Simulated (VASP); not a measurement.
# YTe (Fm-3m) in VASP: a series of runs, part 2 of 3

VASP 6.6.1. The steps go on from the part before.

### Step 3. Single point, r2SCAN

Contents of POSCAR:

```
YTe
1.0
    0.0000000000      3.0821408858      3.0821408858
    3.0821408858      0.0000000000      3.0821408858
    3.0821408858      3.0821408858      0.0000000000
Y Te
1 1
Direct
    0.5000000000      0.5000000000      0.5000000000
    0.0000000000      0.0000000000      0.0000000000
```

Contents of INCAR.step1:

```
SYSTEM = YTe
ALGO = Normal
EDIFF = 1E-4
ENCUT = 520
GGA = PE
ISMEAR = 0
LASPH = .TRUE.
LCHARG = .FALSE.
LREAL = .FALSE.
LWAVE = .TRUE.
NBANDS = 16
NELM = 100
PREC = Accurate
SIGMA = 0.1
```

Contents of INCAR.step2:

```
SYSTEM = YTe
ALGO = Normal
EDIFF = 1E-6
ENCUT = 520
ISIF = 2
ISMEAR = 0
ISTART = 1
LASPH = .TRUE.
LCHARG = .FALSE.
LMIXTAU = .TRUE.
LREAL = .FALSE.
LWAVE = .FALSE.
METAGGA = R2SCAN
NBANDS = 16
NELM = 100
PREC = Accurate
SIGMA = 0.1
```

Contents of KPOINTS:

```
k-points
0
G
  12 12 12
  0 0 0
```

Potentials or basis: VASP PAW PBE potentials, release 64 (Y_sv, Te).

Command:

```bash
$ cat potpaw_PBE.64/Y_sv/POTCAR potpaw_PBE.64/Te/POTCAR > POTCAR
$ cp INCAR.step1 INCAR
$ mpirun -np 1 vasp_std > vasp.out
$ cp INCAR.step2 INCAR
$ mpirun -np 1 vasp_std > vasp.out
```

OUTCAR:

```text
SYSTEM = YTe
   EDIFF = 1E-6
   ENCUT = 520
   ISIF = 2
   ISMEAR = 0
   ISTART = 1
   LASPH = .TRUE.
   LREAL = .FALSE.
   METAGGA = R2SCAN
   NELM = 100
   PREC = Accurate

 ion  position               nearest neighbor table
   1  0.500  0.500  0.500-   2 3.08   2 3.08   2 3.08   2 3.08   2 3.08   2 3.08
   2  0.000  0.000  0.000-   1 3.08   1 3.08   1 3.08   1 3.08   1 3.08   1 3.08

  LATTYP: Found a face centered cubic cell.
 ALAT       =     6.1642817716

  Lattice vectors:

 A1 = (   0.0000000000,   3.0821408858,   3.0821408858)
 A2 = (   3.0821408858,   0.0000000000,   3.0821408858)
 A3 = (   3.0821408858,   3.0821408858,   0.0000000000)

Analysis of symmetry for initial positions (statically):
=====================================================================
 Subroutine PRICEL returns:
 Original cell was already a primitive cell.

 Routine SETGRP: Setting up the symmetry group for a
 face centered cubic supercell.

 Subroutine GETGRP returns: Found 48 space group operations
 (whereof 48 operations were pure point group operations)
 out of a pool of 48 trial point group operations.

The static configuration has the point symmetry O_h .

Analysis of symmetry for dynamics (positions and initial velocities):
=====================================================================
 Subroutine PRICEL returns:
 Original cell was already a primitive cell.

 Routine SETGRP: Setting up the symmetry group for a
 face centered cubic supercell.

 Subroutine GETGRP returns: Found 48 space group operations
 (whereof 48 operations were pure point group operations)
 out of a pool of 48 trial point group operations.

The dynamic configuration has the point symmetry O_h .

 Subroutine INISYM returns: Found 48 space group operations
 (whereof 48 operations are pure point group operations),
 and found     1 'primitive' translations
[... 104 lines left out ...]
   TEBEG  =    0.0;   TEEND  =   0.0 temperature during run
   PSTRESS=    0.0 pullay stress
   NELECT =      17.0000    total number of electrons
   NUPDOWN=      -1.0000    fix difference up-down
   EMIN   =  10.00;   EMAX   =-10.00  energy-range for DOS
   EFERMI =   0.00;   METHOD = LEGACY
   ISMEAR =     0;   SIGMA  =   0.10  broadening in eV -4-tet -1-fermi 0-gaus
   EFERMI_NEDOS =   21; number of points for ismear=-14 and -15
   IALGO  =     38    algorithm
   IMIX   =      4    mixing-type and parameters
     AMIX     =   0.40;   BMIX     =  1.00
     AMIX_MAG =   1.60;   BMIX_MAG =  1.00
  volume/ion in A,a.u.               =      29.28       197.58
  Fermi-wavevector in a.u.,A,eV,Ry     =   1.083998  2.048460 15.987561  1.175053
  Thomas-Fermi vector in A             =   2.220078
   LORBIT       =      0    0 simple, 1 ext, 2 COOP (PROOUT), +10 PAW based schemes
   METAGGA = R2SCAN    functional components
   LHFCALC =     F    Hartree Fock is set to
   AEXX    =    0.0000 exact exchange contribution
   IVDW    =     0    specifies the selected vdW correction
   LEPSILON=     F    determine dielectric tensor
   LRPA    =     F    only Hartree local field effects (RPA)
 non-spin polarized calculation
 Gauss-broadening in eV      SIGMA  =   0.10
  energy-cutoff  :      520.00
  volume of cell :       58.56
 maximum number of plane-waves:      1604
   NGX = 17   NGY = 17   NGZ = 17

 number of electron      17.0000000 magnetization

 Free energy of the ion-electron system (eV)
  ---------------------------------------------------
  ext. energy  EPLUGINS =         0.00000000
  ---------------------------------------------------
  free energy    TOTEN  =       -48.76149876 eV

  energy without entropy =      -48.75830327  energy(sigma->0) =      -48.75990101

 E-fermi :   6.9932     XC(G=0): -10.2268

 val. band max:        6.9766223015   @ k =  -0.0833   0.0833   0.0000
 cond. band min:       7.0187028458   @ k =   0.1667   0.0000   0.0000
 fundamental gap:      0.0420805443
 Fermi energy:         6.9932218337

 k-point     1 :       0.0000    0.0000    0.0000
  band No.  band energies     occupation
      1     -38.6879      2.00000
      2     -18.0159      2.00000
      3     -18.0158      2.00000
      4     -18.0158      2.00000
      5      -6.9200      2.00000
      6       4.2971      2.00000
[... 433 lines left out ...]
      3     -18.0422      2.00000
      4     -18.0253      2.00000
      5      -5.8642      2.00000
      6       0.6171      2.00000
[... 8 lines left out ...]
     15      13.0131      0.00000
     16      13.3582      0.00000

 [... further k-points ...]
[... 5 lines left out ...]
  --------------------------------------------------------------------------------------
  -------------------------------------------------------------------------------------
  Total        0.0067984      0.0067984      0.0067984     -0.0000000      0.0000000     -0.0000000
  in kB        0.1860077      0.1860077      0.1860077     -0.0000000      0.0000000     -0.0000000
  external PRESSURE =       0.1860077 kB  Pullay stress =       0.0000000 kB

 VOLUME and BASIS-vectors are now :
 -----------------------------------------------------------------------------
  energy-cutoff  :      520.00
  volume of cell :       58.56
      direct lattice vectors                 reciprocal lattice vectors
     0.000000000  3.082140886  3.082140886    -0.162224901  0.162224901  0.162224901
     3.082140886  0.000000000  3.082140886     0.162224901 -0.162224901  0.162224901
     3.082140886  3.082140886  0.000000000     0.162224901  0.162224901 -0.162224901

 POSITION                                       TOTAL-FORCE (eV/Angst)
 -----------------------------------------------------------------------------------
      3.08214      3.08214      3.08214        -0.000000     -0.000000     -0.000000
      0.00000      0.00000      0.00000         0.000000      0.000000      0.000000
 -----------------------------------------------------------------------------------
    total drift:                                0.000000     -0.000000      0.000000

  FREE ENERGIE OF THE ION-ELECTRON SYSTEM (eV)
  ---------------------------------------------------
  free  energy   TOTEN  =       -48.7614987582 eV

  energy  without entropy=      -48.7583032680  energy(sigma->0) =      -48.75990101
```

It took 77 s on 1 thread of Intel Xeon 6975P-C (Granite Rapids), shared host; peak memory 0.24 GiB.

Results:

```yaml
Free_energy: -48.7615 eV
Pressure: 0.0 GPa
Band_gap_on_the_k_mesh: zero (an odd number of electrons rules out a gap without spin polarisation)
```

Levels at points of the mesh, in eV from the Fermi level:
| k point | band 6 | band 7 | band 8 | band 9 | band 10 | band 11 | band 12 | band 13 |
| --- | --- | --- | --- | --- | --- | --- | --- | --- |
| (0.00, 0.00, 0.00) | -2.70 | -2.70 | -2.70 | -0.29 | -0.29 | -0.29 | 0.28 | 0.28 |
| (0.50, 0.00, 0.00) | -6.71 | -4.55 | -4.55 | 1.62 | 1.77 | 1.77 | 1.94 | 4.49 |
| (0.50, 0.50, 0.00) | -5.61 | -3.84 | -3.84 | -1.92 | 1.20 | 1.55 | 2.52 | 2.52 |

Caveat: the PAW data sets were made with another functional, which shifts forces and pressure a little; spin-orbit coupling is left out, which moves the levels of the heavy elements.

### Step 4. Single point, r2SCAN (30.16 Å³/atom)

This run uses another cell than the first one, of 30.16 Å³/atom.

Contents of POSCAR:

```
YTe
1.0
    0.0000000000      3.1126591169      3.1126591169
    3.1126591169      0.0000000000      3.1126591169
    3.1126591169      3.1126591169      0.0000000000
Y Te
1 1
Direct
    0.5000000000      0.5000000000      0.5000000000
    0.0000000000      0.0000000000      0.0000000000
```

Contents of INCAR.step1:

```
ALGO = Normal
EDIFF = 1E-4
ENCUT = 520
GGA = PE
ISMEAR = 0
LASPH = True
LCHARG = False
LREAL = False
LWAVE = True
NBANDS = 16
NELM = 60
PREC = Accurate
SIGMA = 0.1
```

Contents of INCAR.step2:

```
ALGO = Normal
EDIFF = 1E-6
ENCUT = 520
ISIF = 2
ISMEAR = 0
ISTART = 1
LASPH = True
LCHARG = True
LELF = True
LMIXTAU = True
LREAL = False
LVHAR = True
LWAVE = False
METAGGA = R2SCAN
NBANDS = 16
NELM = 60
PREC = Accurate
SIGMA = 0.1
```

Contents of KPOINTS:

```
k-points
0
Gamma
  12 12 12
```

Command:

```bash
$ cat potpaw_PBE.64/Y_sv/POTCAR potpaw_PBE.64/Te/POTCAR > POTCAR
$ cp INCAR.step1 INCAR
$ mpirun -np 1 vasp_std > vasp.out
$ cp INCAR.step2 INCAR
$ mpirun -np 1 vasp_std > vasp.out
```

Wall time 2.2 min (1 thread of Intel Xeon 6975P-C (Granite Rapids), shared host); peak memory 0.28 GiB.

Results (log left out):

* Free energy: -48.7517 eV
* Pressure: -1.8 GPa
* Band gap on the k mesh: zero (an odd number of electrons rules out a gap without spin polarisation)

Levels at points of the mesh, in eV from the Fermi level:
```csv
k point,band 5,band 6,band 7,band 8,band 9,band 10,band 11,band 12,band 13,band 14
"(0.00, 0.00, 0.00)",-13.81,-2.73,-2.73,-2.73,-0.27,-0.27,-0.27,0.27,0.27,1.46
"(0.50, 0.00, 0.00)",-12.80,-6.60,-4.49,-4.49,1.57,1.70,1.70,1.85,4.39,4.39
"(0.50, 0.50, 0.00)",-13.02,-5.56,-3.84,-3.84,-1.84,1.15,1.42,2.41,2.41,3.07
```

Caveat: the PAW data sets were made with another functional, which shifts forces and pressure a little; spin-orbit coupling is left out, which moves the levels of the heavy elements.

### Step 5. Single point, r2SCAN (31.04 Å³/atom)

This run uses another cell than the first one, of 31.04 Å³/atom.

Contents of POSCAR:

```
YTe
1.0
    0.0000000000      3.1425903677      3.1425903677
    3.1425903677      0.0000000000      3.1425903677
    3.1425903677      3.1425903677      0.0000000000
Y Te
1 1
Direct
    0.5000000000      0.5000000000      0.5000000000
    0.0000000000      0.0000000000      0.0000000000
```

Contents of INCAR.step1:

```
SYSTEM = YTe
PREC = Accurate
ENCUT = 520
ISMEAR = 0
SIGMA = 0.1
LREAL = .FALSE.
LASPH = .TRUE.
NELM = 100
NBANDS = 16
GGA = PE
ALGO = Normal
EDIFF = 1E-4
LWAVE = .TRUE.
LCHARG = .FALSE.
```

Contents of INCAR.step2:

```
SYSTEM = YTe
PREC = Accurate
ENCUT = 520
EDIFF = 1E-7
ISMEAR = 0
SIGMA = 0.1
LREAL = .FALSE.
LASPH = .TRUE.
NELM = 100
ALGO = Normal
ISIF = 2
LWAVE = .FALSE.
LCHARG = .FALSE.
METAGGA = R2SCAN
LMIXTAU = .TRUE.
NBANDS = 16
ISTART = 1
```

Contents of KPOINTS:

```
regular mesh
0
G
  12 12 12
  0 0 0
```

Potentials or basis: VASP PAW PBE potentials, release 64 (Y_sv, Te).

Command:

```bash
$ cat potpaw_PBE.64/Y_sv/POTCAR potpaw_PBE.64/Te/POTCAR > POTCAR
$ cp INCAR.step1 INCAR
$ mpirun -np 1 vasp_std > vasp.out
$ cp INCAR.step2 INCAR
$ mpirun -np 1 vasp_std > vasp.out
```

OUTCAR:

```text
SYSTEM = YTe
   PREC = Accurate
   ENCUT = 520
   EDIFF = 1E-7
   ISMEAR = 0
   LREAL = .FALSE.
   LASPH = .TRUE.
   NELM = 100
   ISIF = 2
   METAGGA = R2SCAN
   ISTART = 1

 ion  position               nearest neighbor table
   1  0.500  0.500  0.500-   2 3.14   2 3.14   2 3.14   2 3.14   2 3.14   2 3.14
   2  0.000  0.000  0.000-   1 3.14   1 3.14   1 3.14   1 3.14   1 3.14   1 3.14

  LATTYP: Found a face centered cubic cell.
 ALAT       =     6.2851807354

  Lattice vectors:

 A1 = (   0.0000000000,   3.1425903677,   3.1425903677)
 A2 = (   3.1425903677,   0.0000000000,   3.1425903677)
 A3 = (   3.1425903677,   3.1425903677,   0.0000000000)
[... 627 lines left out ...]
      6       0.3349      2.00000
[... 8 lines left out ...]
     15      12.1589      0.00000
     16      12.4871      0.00000

 [... further k-points ...]
[... 5 lines left out ...]
  --------------------------------------------------------------------------------------
  -------------------------------------------------------------------------------------
  Total       -1.3085395     -1.3085395     -1.3085395     -0.0000000     -0.0000000      0.0000000
  in kB      -33.7756793    -33.7756793    -33.7756793     -0.0000000     -0.0000000      0.0000000
  external PRESSURE =     -33.7756793 kB  Pullay stress =       0.0000000 kB

 VOLUME and BASIS-vectors are now :
 -----------------------------------------------------------------------------
  energy-cutoff  :      520.00
  volume of cell :       62.07
      direct lattice vectors                 reciprocal lattice vectors
     0.000000000  3.142590368  3.142590368    -0.159104414  0.159104414  0.159104414
     3.142590368  0.000000000  3.142590368     0.159104414 -0.159104414  0.159104414
     3.142590368  3.142590368  0.000000000     0.159104414  0.159104414 -0.159104414

 POSITION                                       TOTAL-FORCE (eV/Angst)
 -----------------------------------------------------------------------------------
      3.14259      3.14259      3.14259        -0.000000      0.000000     -0.000000
      0.00000      0.00000      0.00000         0.000000     -0.000000      0.000000
 -----------------------------------------------------------------------------------
    total drift:                                0.000000      0.000000      0.000000

  FREE ENERGIE OF THE ION-ELECTRON SYSTEM (eV)
  ---------------------------------------------------
  free  energy   TOTEN  =       -48.7232728739 eV

  energy  without entropy=      -48.7195925113  energy(sigma->0) =      -48.72143269
```

OUTCAR.step1:

```text
SYSTEM = YTe
   PREC = Accurate
   ENCUT = 520
   ISMEAR = 0
   LREAL = .FALSE.
   LASPH = .TRUE.
[... 678 lines left out ...]
      3.14259      3.14259      3.14259         0.000000      0.000000      0.000000
      0.00000      0.00000      0.00000         0.000000      0.000000     -0.000000
 -----------------------------------------------------------------------------------
    total drift:                                0.000000      0.000000      0.000000

  FREE ENERGIE OF THE ION-ELECTRON SYSTEM (eV)
  ---------------------------------------------------
  free  energy   TOTEN  =       -12.1810004304 eV

  energy  without entropy=      -12.1769465823  energy(sigma->0) =      -12.17897351
```

Run time: 2.9 min. Hardware: 1 thread of Intel Xeon 6975P-C (Granite Rapids), shared host; peak memory 0.29 GiB.

Results:

| Property | Result |
| --- | --- |
| Free energy | -48.7233 eV |
| Pressure | -3.4 GPa |
| Band gap on the k mesh | zero (an odd number of electrons rules out a gap without spin polarisation) |

Levels at points of the mesh, in eV from the Fermi level:
```
           k point  band 7  band 8  band 9  band 10  band 11  band 12
(0.00, 0.00, 0.00)   -2.76   -2.76   -0.25    -0.25    -0.25     0.26
(0.50, 0.00, 0.00)   -4.44   -4.44    1.53     1.64     1.64     1.77
(0.50, 0.50, 0.00)   -3.83   -3.83   -1.77     1.10     1.30     2.31
```

Caveat: the cell stands under tension; the PAW data sets were made with another functional, which shifts forces and pressure a little; spin-orbit coupling is left out, which moves the levels of the heavy elements.

(Part 2 of 3 ends here.)
